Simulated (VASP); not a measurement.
VASP 6.6.1 run: CaC₂

INCAR

```
SIGMA = 0.02
NBANDS = 21
LASPH = .TRUE.
PREC = Accurate
NSW = 0
EDIFF = 1E-7
LREAL = .FALSE.
IBRION = -1
LCHARG = .FALSE.
ISMEAR = -1
ENCUT = 520
LWAVE = .FALSE.
NELM = 120
GGA = PE
ISIF = 2
```

KPOINTS

```
KPOINTS created by Atomic Simulation Environment
0
Gamma
10 10 10
0 0 0
```

POSCAR

```
Ca C
 1.0000000000000000
    -1.9332544021717313    1.9332544021717313    3.1964262265061998
     1.9332544021717313   -1.9332544021717313    3.1964262265061998
     1.9332544021717313    1.9332544021717313   -3.1964262265061998
 Ca  C
   1   2
Cartesian
  0.0000000000000000 -0.0000000000000000  0.0000000000000000
 -0.0000000000000001  0.0000000000000001  3.8223617911117507
 -0.0000000000000000  0.0000000000000000  2.5704906619006485
```

The recommended PBE PAW datasets give the neutral cell 18 valence electrons.

Command

```
mpirun -np 1 vasp_std
```

OSZICAR

```
N       E                     dE             d eps       ncg     rms          rms(c)
DAV:   1     0.117216949683E+03    0.11722E+03   -0.85291E+03  4284   0.814E+02
DAV:   2    -0.170018758412E+02   -0.13422E+03   -0.12746E+03  4880   0.225E+02
DAV:   3    -0.228074812749E+02   -0.58056E+01   -0.57480E+01  5220   0.450E+01
DAV:   4    -0.230101963234E+02   -0.20272E+00   -0.20245E+00  5968   0.717E+00
DAV:   5    -0.230112958799E+02   -0.10996E-02   -0.10995E-02  5206   0.561E-01    0.903E+00
DAV:   6    -0.205125225976E+02    0.24988E+01   -0.25490E+00  4652   0.901E+00    0.424E+00
DAV:   7    -0.203181916621E+02    0.19433E+00   -0.10157E+00  4883   0.504E+00    0.181E+00
DAV:   8    -0.203276952549E+02   -0.95036E-02   -0.11068E-01  5061   0.202E+00    0.411E-01
DAV:   9    -0.203218755854E+02    0.58197E-02   -0.22879E-02  5337   0.102E+00    0.182E-01
DAV:  10    -0.203214557048E+02    0.41988E-03   -0.22677E-03  5074   0.300E-01    0.714E-02
DAV:  11    -0.203216795797E+02   -0.22387E-03   -0.50963E-04  4637   0.129E-01    0.384E-02
DAV:  12    -0.203216426040E+02    0.36976E-04   -0.77239E-05  4684   0.504E-02    0.860E-03
DAV:  13    -0.203216432018E+02   -0.59775E-06   -0.68006E-06  4877   0.148E-02    0.656E-03
DAV:  14    -0.203216426152E+02    0.58657E-06   -0.35274E-07  4931   0.350E-03    0.196E-03
DAV:  15    -0.203216423465E+02    0.26874E-06   -0.49534E-08  2972   0.168E-03    0.653E-04
DAV:  16    -0.203216423791E+02   -0.32613E-07   -0.72857E-09  2447   0.646E-04
   1 F= -.20321642E+02 E0= -.20321642E+02  d E =-.126871E-10
```

From OUTCAR

```
k-points           NKPTS =    102   k-points in BZ     NKDIM =    102   number of bands    NBANDS=     21

   NELECT =      18.0000    total number of electrons

   dimension x,y,z NGX =    32 NGY =   32 NGZ =   32
   dimension x,y,z NGXF=    64 NGYF=   64 NGZF=   64

  energy-cutoff  :      520.00
  volume of cell :       47.79
      direct lattice vectors                 reciprocal lattice vectors
    -1.933254402  1.933254402  3.196426227     0.000000000  0.258631249  0.156424696
     1.933254402 -1.933254402  3.196426227     0.258631249  0.000000000  0.156424696
     1.933254402  1.933254402 -3.196426227     0.258631249  0.258631249  0.000000000

 k-points in reciprocal lattice and weights: KPOINTS created by Atomic Simulation Env
   0.00000000  0.00000000  0.00000000       0.001
   0.10000000  0.00000000 -0.00000000       0.008
   0.20000000  0.00000000 -0.00000000       0.008
   0.30000000  0.00000000  0.00000000       0.008
   0.40000000  0.00000000  0.00000000       0.008
   0.50000000  0.00000000 -0.00000000       0.004
   0.10000000  0.10000000  0.00000000       0.008
   0.20000000  0.10000000 -0.00000000       0.016
   ...

 E-fermi :   1.8642

 k-point     1 :       0.0000    0.0000    0.0000
  band No.  band energies     occupation
      1     -37.4901      2.00000
      2     -18.5045      2.00000
      3     -18.5045      2.00000
      4     -18.3758      2.00000
      5     -11.4052      2.00000
      6      -1.1737      2.00000
      7      -0.7710      2.00000
      8       0.5325      2.00000
      9       0.5325      2.00000
     10       4.7322      0.00000
     11       4.7322      0.00000
     12       5.8919      0.00000
     13       6.7270      0.00000
     14       7.4098      0.00000
     15      10.7656      0.00000
     16      10.7656      0.00000
     17      11.4323      0.00000
     18      12.5638      0.00000
     19      14.4523      0.00000
     20      17.0018      0.00000
     21      18.7481      0.00000

 k-point     2 :       0.1000    0.0000   -0.0000
  band No.  band energies     occupation
      1     -37.4891      2.00000
      2     -18.5189      2.00000
      3     -18.5042      2.00000
      4     -18.3800      2.00000
      5     -11.3633      2.00000
      6      -1.5001      2.00000
      7      -0.5181      2.00000
      8       0.4350      2.00000
      9       0.4353      2.00000
     10       4.8060      0.00000
     11       4.8801      0.00000
     12       6.0215      0.00000
     13       6.9493      0.00000
     14       7.5903      0.00000
     15      10.5036      0.00000
     16      10.6318      0.00000
     17      11.2848      0.00000
     18      12.9051      0.00000
     19      14.7025      0.00000
     20      16.4534      0.00000
     21      17.9299      0.00000

 ...

  Total        0.2584877      0.2584877      0.9968684      0.0000000      0.0000000      0.0000000
  in kB        8.6665795      8.6665795     33.4230218      0.0000000      0.0000000      0.0000000
  external PRESSURE =      16.9187269 kB  Pullay stress =       0.0000000 kB

 POSITION                                       TOTAL-FORCE (eV/Angst)
 -----------------------------------------------------------------------------------
      0.00000      0.00000      0.00000         0.000000      0.000000      0.000000
      0.00000      0.00000      3.82236         0.000000      0.000000      0.758911
      0.00000      0.00000      2.57049        -0.000000     -0.000000     -0.758911
 -----------------------------------------------------------------------------------
    total drift:                                0.000000      0.000000     -0.000000

  FREE ENERGIE OF THE ION-ELECTRON SYSTEM (eV)
  ---------------------------------------------------
  free  energy   TOTEN  =       -20.3216423791 eV

  energy  without entropy=      -20.3216423791  energy(sigma->0) =      -20.32164238
```

It converged. Results: gap between bands v and c on the k mesh 1.33 eV; least direct gap on the k mesh 2.37 eV; pressure 1.7 GPa; largest force 0.76 eV/Å. Band v is the last that the valence electrons fill when counted band by band, and c is the next.

On sound settings PBE gives a gap of 1.33 eV on its mesh and a pressure of 1.7 GPa for the intended cell.

The run took about 62 s on one core of a shared host (Intel Xeon Platinum 8488C) and held 0.23 GiB at most.
